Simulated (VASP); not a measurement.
# RbPO3 (Pnma): formation energy of a point defect

Aim: the formation energy and local structure of a point defect in RbPO3 (Pnma). The start is a computed cell from the Materials Project.

Method: r2SCAN; plane waves and PAW (Rb_pv, P, O), in the first sound run; inputs show where later runs differ, in VASP 6.6.1.

### 1. The host crystal

Symmetry: Pnma, No. 62, orthorhombic system. The conventional cell has a = 4.518 Å, b = 6.098 Å, c = 12.758 Å, α = 90.00°, β = 90.00°, γ = 90.00°. Nearest to Rb lie 8 O at 2.86 to 3.43 Å and 1 P at 3.48 Å. P has 4 O at 1.48 to 1.61 Å nearest. Nearest to O lie 3 P at 1.61 to 3.01 Å and 2 Rb at 3.43 Å. Nearest to O lie 1 P at 1.48 Å and 3 Rb at 2.86 to 3.04 Å. Farther neighbours and most contacts between anions are not listed.

### 2. The host at zero pressure

First cell and atoms are relaxed at a raised cutoff, so that later runs start from this functional's own cell.

File INCAR:

```
SYSTEM = RbPO3
PREC = Accurate
ENCUT = 520
EDIFF = 1E-06
NELM = 120
ISMEAR = 0
SIGMA = 0.05
LREAL = Auto
ALGO = Normal
METAGGA = R2SCAN
LASPH = .TRUE.
NBANDS = 80
LORBIT = 11
LWAVE = .FALSE.
LCHARG = .FALSE.
KPAR = 2
NCORE = 2
IBRION = 2
NSW = 40
ISIF = 3
EDIFFG = -0.02
POTIM = 0.4
```

File POSCAR:

```
RbPO3
1.0
    4.5177697000      0.0000000000      0.0000000000
    0.0000000000      6.0976095000      0.0000000000
    0.0000000000      0.0000000000     12.7584723000
Rb P O
4 4 12
Direct
    0.2280239400      0.7500000000      0.5954213000
    0.7280239400      0.7500000000      0.9045787000
    0.7719760600      0.2500000000      0.4045787000
    0.2719760600      0.2500000000      0.0954213000
    0.6775186200      0.2500000000      0.6750562600
    0.1775186200      0.2500000000      0.8249437400
    0.3224813800      0.7500000000      0.3249437400
    0.8224813800      0.7500000000      0.1750562600
    0.3355081200      0.2500000000      0.7118588100
    0.8355081200      0.2500000000      0.7881411900
    0.6644918800      0.7500000000      0.2881411900
    0.1644918800      0.7500000000      0.2118588100
    0.2653352800      0.5397757100      0.3799823400
    0.7653352800      0.9602242900      0.1200176600
    0.7346647200      0.0397757100      0.6200176600
    0.2346647200      0.4602242900      0.8799823400
    0.7653352800      0.5397757100      0.1200176600
    0.2653352800      0.9602242900      0.3799823400
    0.2346647200      0.0397757100      0.8799823400
    0.7346647200      0.4602242900      0.6200176600
```

File KPOINTS:

```
Automatic mesh
0
Gamma
4 3 2
0 0 0
```

Potentials, in the order of the species: Rb_pv, P and O (PBE family, release 64).

On the command line:

```
$ mpirun -np 4 vasp_std
```

Log:

```text
[banner, memory and clock lines left out]
running    4 mpi-ranks, on    1 nodes
 distrk:  each k-point on    2 cores,    2 groups
 distr:  one band on    2 cores,    1 groups

 POSCAR found type information on POSCAR RbP O
 POSCAR found :  3 types and      20 ions
|                                                                             |
|               ----> ADVICE to this user running VASP <----                  |
|                                                                             |
|     You enforced a specific xc type in the INCAR file but a different       |
|     [... a line on the potential file left out ...]
|     I HOPE YOU KNOW WHAT YOU ARE DOING!                                     |
|                                                                             |

 LDA part: xc-table for (None), standard interpolation
 POSCAR, INCAR and KPOINTS ok, starting setup
 FFT: planning ... GRIDC
 FFT: planning ... GRID_SOFT
 FFT: planning ... GRID
 WAVECAR not read
 entering main loop
       N       E                     dE             d eps       ncg     rms          rms(c)
DAV:   1     0.867773787860E+03    0.86777E+03   -0.58392E+04  1920   0.140E+03
DAV:   2    -0.167184594701E+03   -0.10350E+04   -0.99619E+03  2376   0.348E+02
DAV:   3    -0.262276756737E+03   -0.95092E+02   -0.94667E+02  2288   0.114E+02
DAV:   4    -0.263789404029E+03   -0.15126E+01   -0.15081E+01  2440   0.149E+01
DAV:   5    -0.263813333450E+03   -0.23929E-01   -0.23908E-01  2376   0.176E+00    0.473E+01
DAV:   6    -0.210898655254E+03    0.52915E+02   -0.40393E+01  2424   0.303E+01    0.257E+01
DAV:   7    -0.212374053828E+03   -0.14754E+01   -0.19804E+01  2352   0.144E+01    0.770E+00
DAV:   8    -0.212199283060E+03    0.17477E+00   -0.43729E+00  2208   0.780E+00    0.322E+00
DAV:   9    -0.212130419779E+03    0.68863E-01   -0.93439E-01  2240   0.372E+00    0.106E+00
DAV:  10    -0.212153019201E+03   -0.22599E-01   -0.85109E-02  2128   0.127E+00    0.672E-01
DAV:  11    -0.212154932801E+03   -0.19136E-02   -0.37587E-03  2392   0.269E-01    0.310E-01
DAV:  12    -0.212156545471E+03   -0.16127E-02   -0.91363E-03  2104   0.465E-01    0.136E-01
DAV:  13    -0.212156401725E+03    0.14375E-03   -0.13179E-03  2544   0.190E-01    0.778E-02
DAV:  14    -0.212156376483E+03    0.25243E-04   -0.43655E-04  2312   0.797E-02    0.246E-02
DAV:  15    -0.212156369834E+03    0.66487E-05   -0.34584E-05  2160   0.213E-02    0.943E-03
DAV:  16    -0.212156364562E+03    0.52720E-05   -0.38453E-06  1864   0.105E-02    0.517E-03
DAV:  17    -0.212156363006E+03    0.15565E-05   -0.24281E-06  1856   0.646E-03    0.234E-03
DAV:  18    -0.212156362687E+03    0.31865E-06   -0.26204E-07  1264   0.260E-03
   1 F= -.21215636E+03 E0= -.21215636E+03  d E =-.212156E+03
 curvature:   0.00 expect dE= 0.000E+00 dE for cont linesearch  0.000E+00
 trial: gam= 0.00000 g(F)=  0.727E-03 g(S)=  0.935E-02 ort = 0.000E+00 (trialstep = 0.100E+01)
 search vector abs. value=  0.101E-01
 bond charge predicted
       N       E                     dE             d eps       ncg     rms          rms(c)
DAV:   1    -0.212193821995E+03   -0.37459E-01   -0.91824E-01  2184   0.395E+00    0.146E+00
DAV:   2    -0.212165422570E+03    0.28399E-01   -0.95497E-02  2144   0.112E+00    0.342E-01
DAV:   3    -0.212162564339E+03    0.28582E-02   -0.71740E-03  2280   0.318E-01    0.154E-01
DAV:   4    -0.212162046873E+03    0.51747E-03   -0.12168E-03  2408   0.140E-01    0.741E-02
DAV:   5    -0.212161969981E+03    0.76892E-04   -0.12455E-04  2304   0.503E-02    0.499E-02
DAV:   6    -0.212161906835E+03    0.63146E-04   -0.45269E-05  2280   0.260E-02    0.284E-02
DAV:   7    -0.212161881451E+03    0.25384E-04   -0.14202E-05  2192   0.185E-02    0.736E-03
DAV:   8    -0.212161875385E+03    0.60663E-05   -0.24793E-06  1808   0.860E-03    0.309E-03
DAV:   9    -0.212161878107E+03   -0.27218E-05   -0.39547E-06  1936   0.817E-03    0.263E-03
DAV:  10    -0.212161879172E+03   -0.10646E-05   -0.45311E-07  1128   0.375E-03    0.140E-03
DAV:  11    -0.212161879576E+03   -0.40477E-06   -0.33473E-07  1128   0.222E-03
   2 F= -.21216188E+03 E0= -.21216188E+03  d E =-.551689E-02
[... from here on, the cycles between the ionic steps are left out ...]
   3 F= -.21216190E+03 E0= -.21216190E+03  d E =-.553823E-02
   4 F= -.21216579E+03 E0= -.21216579E+03  d E =-.388767E-02
   5 F= -.21216593E+03 E0= -.21216593E+03  d E =-.402752E-02
   6 F= -.21216786E+03 E0= -.21216786E+03  d E =-.193580E-02
   7 F= -.21216797E+03 E0= -.21216797E+03  d E =-.203871E-02
   8 F= -.21216798E+03 E0= -.21216798E+03  d E =-.205219E-02
   9 F= -.21216857E+03 E0= -.21216857E+03  d E =-.589515E-03
 ZBRENT: can't locate minimum, use default step
 trial-energy change:   -0.000590  1 .order   -0.000561   -0.000626   -0.000496
 step:   1.3073(harm=  1.5717)  dis= 0.00249  next Energy=  -212.169487 (dE=-0.151E-02)
 bond charge predicted
       N       E                     dE             d eps       ncg     rms          rms(c)
DAV:   1    -0.212173322236E+03   -0.47520E-02   -0.50273E-01  1920   0.280E+00    0.455E-01
DAV:   2    -0.212170398791E+03    0.29234E-02   -0.15484E-02  2296   0.484E-01    0.181E-01
DAV:   3    -0.212169769497E+03    0.62929E-03   -0.19082E-03  2368   0.210E-01    0.818E-02
DAV:   4    -0.212169674614E+03    0.94883E-04   -0.29134E-04  2384   0.674E-02    0.394E-02
DAV:   5    -0.212169639677E+03    0.34937E-04   -0.74280E-05  2368   0.320E-02    0.126E-02
DAV:   6    -0.212169627096E+03    0.12580E-04   -0.56250E-06  2272   0.101E-02    0.852E-03
DAV:   7    -0.212169616415E+03    0.10681E-04   -0.18411E-06  1568   0.705E-03    0.238E-03
DAV:   8    -0.212169614357E+03    0.20580E-05   -0.46284E-07  1144   0.291E-03    0.115E-03
DAV:   9    -0.212169614059E+03    0.29821E-06   -0.88540E-08  1128   0.125E-03
  10 F= -.21216961E+03 E0= -.21216961E+03  d E =-.163343E-02
 curvature:  -1.50 expect dE=-0.509E-03 dE for cont linesearch -0.590E-04
 trial: gam=-0.05100 g(F)=  0.130E-03 g(S)=  0.208E-03 ort = 0.388E-03 (trialstep = 0.523E+00)
 search vector abs. value=  0.309E-03
 reached required accuracy - stopping structural energy minimisation
```

The job ended after 15 min (4 MPI ranks of Intel Xeon 6975P-C (Granite Rapids), shared host; peak memory 1.6 GiB).

Lines that name or quote the potential files are left out of all logs, and their timing lines are given in words.

OUTCAR, selected parts (step 2):

```text
ion  position               nearest neighbor table
   1  0.228  0.750  0.595-  15 2.86  20 2.86  15 2.91  20 2.91  18 3.04  13 3.04   9 3.43   9 3.43
                             7 3.48   5 3.80   5 3.80   5 4.06   5 4.06   6 4.23   6 4.23   3 4.41
   2  0.728  0.750  0.905-  16 2.86  19 2.86  16 2.91  19 2.91  17 3.04  14 3.04  10 3.43  10 3.43
                             8 3.48   6 3.80   6 3.80   6 4.06   6 4.06   5 4.23   5 4.23   4 4.41
   3  0.772  0.250  0.405-  13 2.86  18 2.86  13 2.91  18 2.91  15 3.04  20 3.04  11 3.43  11 3.43
                             5 3.48   7 3.80   7 3.80   7 4.06   7 4.06   8 4.23   8 4.23   1 4.41
   4  0.272  0.250  0.095-  14 2.86  17 2.86  14 2.91  17 2.91  16 3.04  19 3.04  12 3.43  12 3.43
                             6 3.48   8 3.80   8 3.80   8 4.06   8 4.06   7 4.23   7 4.23   2 4.41
   5  0.678  0.250  0.675-  15 1.48  20 1.48  10 1.61   9 1.61   3 3.48   1 3.80   1 3.80   1 4.06
                             1 4.06   2 4.23   2 4.23
   6  0.178  0.250  0.825-  16 1.48  19 1.48   9 1.61  10 1.61   4 3.48   2 3.80   2 3.80   2 4.06
                             2 4.06   1 4.23   1 4.23
   7  0.322  0.750  0.325-  13 1.48  18 1.48  12 1.61  11 1.61   1 3.48   3 3.80   3 3.80   3 4.06
                             3 4.06   4 4.23   4 4.23
   8  0.822  0.750  0.175-  14 1.48  17 1.48  11 1.61  12 1.61   2 3.48   4 3.80   4 3.80   4 4.06
                             4 4.06   3 4.23   3 4.23
   9  0.336  0.250  0.712-   6 1.61   5 1.61   1 3.43   1 3.43
  10  0.836  0.250  0.788-   5 1.61   6 1.61   2 3.43   2 3.43
  11  0.664  0.750  0.288-   8 1.61   7 1.61   3 3.43   3 3.43
  12  0.164  0.750  0.212-   7 1.61   8 1.61   4 3.43   4 3.43
  13  0.265  0.540  0.380-   7 1.48   3 2.86   3 2.91   1 3.04
  14  0.765  0.960  0.120-   8 1.48   4 2.86   4 2.91   2 3.04
  15  0.735  0.040  0.620-   5 1.48   1 2.86   1 2.91   3 3.04
  16  0.235  0.460  0.880-   6 1.48   2 2.86   2 2.91   4 3.04
  17  0.765  0.540  0.120-   8 1.48   4 2.86   4 2.91   2 3.04
  18  0.265  0.960  0.380-   7 1.48   3 2.86   3 2.91   1 3.04
  19  0.235  0.040  0.880-   6 1.48   2 2.86   2 2.91   4 3.04
  20  0.735  0.460  0.620-   5 1.48   1 2.86   1 2.91   3 3.04

  LATTYP: Found a simple orthorhombic cell.
 ALAT       =     4.5177697000
 B/A-ratio  =     1.3496946292
 C/A-ratio  =     2.8240643386

 Subroutine GETGRP returns: Found  8 space group operations
 (whereof  2 operations were pure point group operations)

The static configuration has the point symmetry S_2 .
 The point group associated with its full space group is D_2h.

 Found     12 irreducible k-points:

   k-points           NKPTS =     12   k-points in BZ     NKDIM =     12   number of bands    NBANDS=     80

   dimension x,y,z NGX =    36 NGY =   48 NGZ =   96
   dimension x,y,z NGXF=    72 NGYF=   96 NGZF=  192

   ENCUT  =  520.0 eV  38.22 Ry    6.18 a.u.   8.40 11.34 23.72*2*pi/ulx,y,z

   NELECT =     120.0000    total number of electrons

 k-points in reciprocal lattice and weights: Automatic mesh
   0.00000000  0.00000000  0.00000000       0.042
   0.25000000  0.00000000  0.00000000       0.083
   0.50000000  0.00000000  0.00000000       0.042
   0.00000000  0.33333333  0.00000000       0.083
   0.25000000  0.33333333  0.00000000       0.167
   0.50000000  0.33333333  0.00000000       0.083
   0.00000000  0.00000000  0.50000000       0.042
   0.25000000  0.00000000  0.50000000       0.083
   0.50000000  0.00000000  0.50000000       0.042
   0.00000000  0.33333333  0.50000000       0.083
   0.25000000  0.33333333  0.50000000       0.167
   0.50000000  0.33333333  0.50000000       0.083

 average (electrostatic) potential at core
       1 -16.3023       2 -16.3023       3 -16.3023       4 -16.3023       5 -93.6768
       6 -93.6768       7 -93.6768       8 -93.6768       9 -80.7134      10 -80.7134
      11 -80.7134      12 -80.7134      13 -78.4072      14 -78.4072      15 -78.4072
      16 -78.4072      17 -78.4072      18 -78.4072      19 -78.4072      20 -78.4072

 E-fermi :  -1.7286

 k-point     1 :       0.0000    0.0000    0.0000
  band No.  band energies     occupation
    ...
     56      -2.4931      2.00000
     57      -2.4352      2.00000
     58      -2.2687      2.00000
     59      -2.1137      2.00000
     60      -1.9752      2.00000
     61       3.5993      0.00000
     62       4.9321      0.00000
     63       5.4663      0.00000
     64       5.9603      0.00000
     65       6.0454      0.00000
    ...

 k-point     2 :       0.2500    0.0000    0.0000
  band No.  band energies     occupation
    ...
     56      -2.5275      2.00000
     57      -2.2365      2.00000
     58      -2.1713      2.00000
     59      -2.0504      2.00000
     60      -1.9734      2.00000
     61       4.3595      0.00000
     62       5.4312      0.00000
     63       5.6597      0.00000
     64       5.9280      0.00000
     65       6.1309      0.00000
    ...

 k-point     3 :       0.5000    0.0000    0.0000
  band No.  band energies     occupation
    ...
     56      -2.6585      2.00000
     57      -2.0239      2.00000
     58      -2.0239      2.00000
     59      -2.0028      2.00000
     60      -2.0028      2.00000
     61       5.6776      0.00000
     62       5.6776      0.00000
     63       5.8749      0.00000
     64       5.8749      0.00000
     65       6.1667      0.00000
    ...

  Total       -0.2768210     -0.0053451      0.1769073     -0.0000000      0.0000000      0.0000000
  in kB       -1.2406042     -0.0239548      0.7928298     -0.0000000      0.0000000      0.0000000
  external PRESSURE =      -0.1572431 kB  Pullay stress =       0.0000000 kB

  energy-cutoff  :      520.00
  volume of cell :      357.50
      direct lattice vectors                 reciprocal lattice vectors
     4.541577458  0.000000000  0.000000000     0.220187811  0.000000000  0.000000000
    -0.000000000  6.148943945  0.000000000    -0.000000000  0.162629552  0.000000000
     0.000000000  0.000000000 12.801742829     0.000000000  0.000000000  0.078114364

 POSITION                                       TOTAL-FORCE (eV/Angst)
 -----------------------------------------------------------------------------------
      1.03519      4.61171      7.62715        -0.009309      0.000000      0.004407
      3.30598      4.61171     11.57546        -0.009309      0.000000     -0.004407
      3.50639      1.53724      5.17459         0.009309      0.000000     -0.004407
      1.23560      1.53724      1.22628         0.009309      0.000000      0.004407
      3.07475      1.53724      8.64666         0.006948      0.000000     -0.009468
      0.80396      1.53724     10.55595         0.006948      0.000000      0.009468
      1.46682      4.61171      4.15508        -0.006948      0.000000      0.009468
      3.73761      4.61171      2.24579        -0.006948      0.000000     -0.009468
      1.52802      1.53724      9.11703        -0.013512      0.000000      0.006472
      3.79881      1.53724     10.08559        -0.013512      0.000000     -0.006472
      3.01356      4.61171      3.68472         0.013512      0.000000     -0.006472
      0.74277      4.61171      2.71615         0.013512      0.000000      0.006472
      1.21002      3.32915      4.85758         0.007929      0.011047     -0.001485
      3.48081      5.89426      1.54329         0.007929     -0.011047      0.001485
      3.33155      0.25468      7.94416        -0.007929      0.011047      0.001485
      1.06077      2.81979     11.25845        -0.007929     -0.011047     -0.001485
      3.48081      3.32915      1.54329         0.007929      0.011047      0.001485
      1.21002      5.89426      4.85758         0.007929     -0.011047     -0.001485
      1.06077      0.25468     11.25845        -0.007929      0.011047     -0.001485
      3.33155      2.81979      7.94416        -0.007929     -0.011047      0.001485
 -----------------------------------------------------------------------------------
    total drift:                               -0.000000      0.000000      0.000000

  FREE ENERGIE OF THE ION-ELECTRON SYSTEM (eV)
  ---------------------------------------------------
  free  energy   TOTEN  =      -212.1696140590 eV

  energy  without entropy=     -212.1696140590  energy(sigma->0) =     -212.16961406

 reached required accuracy - stopping structural energy minimisation

 total charge
# of ion       s       p       d       tot
------------------------------------------
    1        0.037   5.993   0.054   6.084
    2        0.037   5.993   0.054   6.084
    3        0.037   5.993   0.054   6.084
    4        0.037   5.993   0.054   6.084
    5        0.904   1.505   0.000   2.409
    6        0.904   1.505   0.000   2.409
    7        0.904   1.505   0.000   2.409
    8        0.904   1.505   0.000   2.409
    9        1.565   3.703   0.000   5.268
   10        1.565   3.703   0.000   5.268
   11        1.565   3.703   0.000   5.268
   12        1.565   3.703   0.000   5.268
   13        1.580   3.602   0.000   5.182
   14        1.580   3.602   0.000   5.182
   15        1.580   3.602   0.000   5.182
   16        1.580   3.602   0.000   5.182
   17        1.580   3.602   0.000   5.182
   18        1.580   3.602   0.000   5.182
   19        1.580   3.602   0.000   5.182
   20        1.580   3.602   0.000   5.182
--------------------------------------------------
tot         22.663  73.621   0.215  96.499

[... 3 further parts left out ...]
```

CONTCAR:

```
RbPO3
   1.00000000000000
     4.5415774580736521    0.0000000000000000    0.0000000000000000
    -0.0000000000000000    6.1489439447003473    0.0000000000000000
     0.0000000000000000    0.0000000000000000   12.8017428292669582
  Rb              P               O
     4     4    12
Direct
     0.2279359897658312    0.7500000000000000    0.5957899288613363
     0.7279359897658312    0.7500000000000000    0.9042100711386637
     0.7720640102341688    0.2500000000000000    0.4042100711386636
     0.2720640102341687    0.2500000000000000    0.0957899288613363
     0.6770231372106771    0.2500000000000000    0.6754283965785650
     0.1770231372106769    0.2500000000000000    0.8245716034214350
     0.3229768627893230    0.7500000000000000    0.3245716034214350
     0.8229768627893229    0.7500000000000000    0.1754283965785650
     0.3364506618109104    0.2500000000000000    0.7121706575838069
     0.8364506618109102    0.2500000000000000    0.7878293424161931
     0.6635493381890898    0.7500000000000000    0.2878293424161930
     0.1635493381890896    0.7500000000000000    0.2121706575838069
     0.2664322743979034    0.5414189552128827    0.3794466936194780
     0.7664322743979035    0.9585810447871173    0.1205533063805220
     0.7335677256020965    0.0414189552128826    0.6205533063805221
     0.2335677256020965    0.4585810447871174    0.8794466936194779
     0.7664322743979035    0.5414189552128827    0.1205533063805220
     0.2664322743979034    0.9585810447871173    0.3794466936194780
     0.2335677256020965    0.0414189552128826    0.8794466936194779
     0.7335677256020965    0.4585810447871174    0.6205533063805221
```

The gap is read on the k-mesh alone, so it is an upper bound where the band edges lie off the mesh. The PAW data sets were made with PBE, which is usual practice but a small mismatch for other functionals. The run keeps the 8 symmetry operations of its start, so it cannot find a distortion of lower symmetry.

[end of part 1 of 4]

[Lines on the potential files, build, host, timing and source positions are cut from VASP's logs without a mark.]

[Logs are printed without paths, hosts, clocks, repeated set-up lines and the standing remarks that a program may print on its own settings, such as how far it seeks lower states.]

[Hosts, paths, dates, database ids (printed as entryN), source tags and the programs' standing remarks are cut or masked in the printed files.]

[In band tables of VASP the shares of atoms and orbitals are scaled to a sum of 1 inside the atoms' spheres.]

[Runs that stopped without an error message from VASP are left out.]
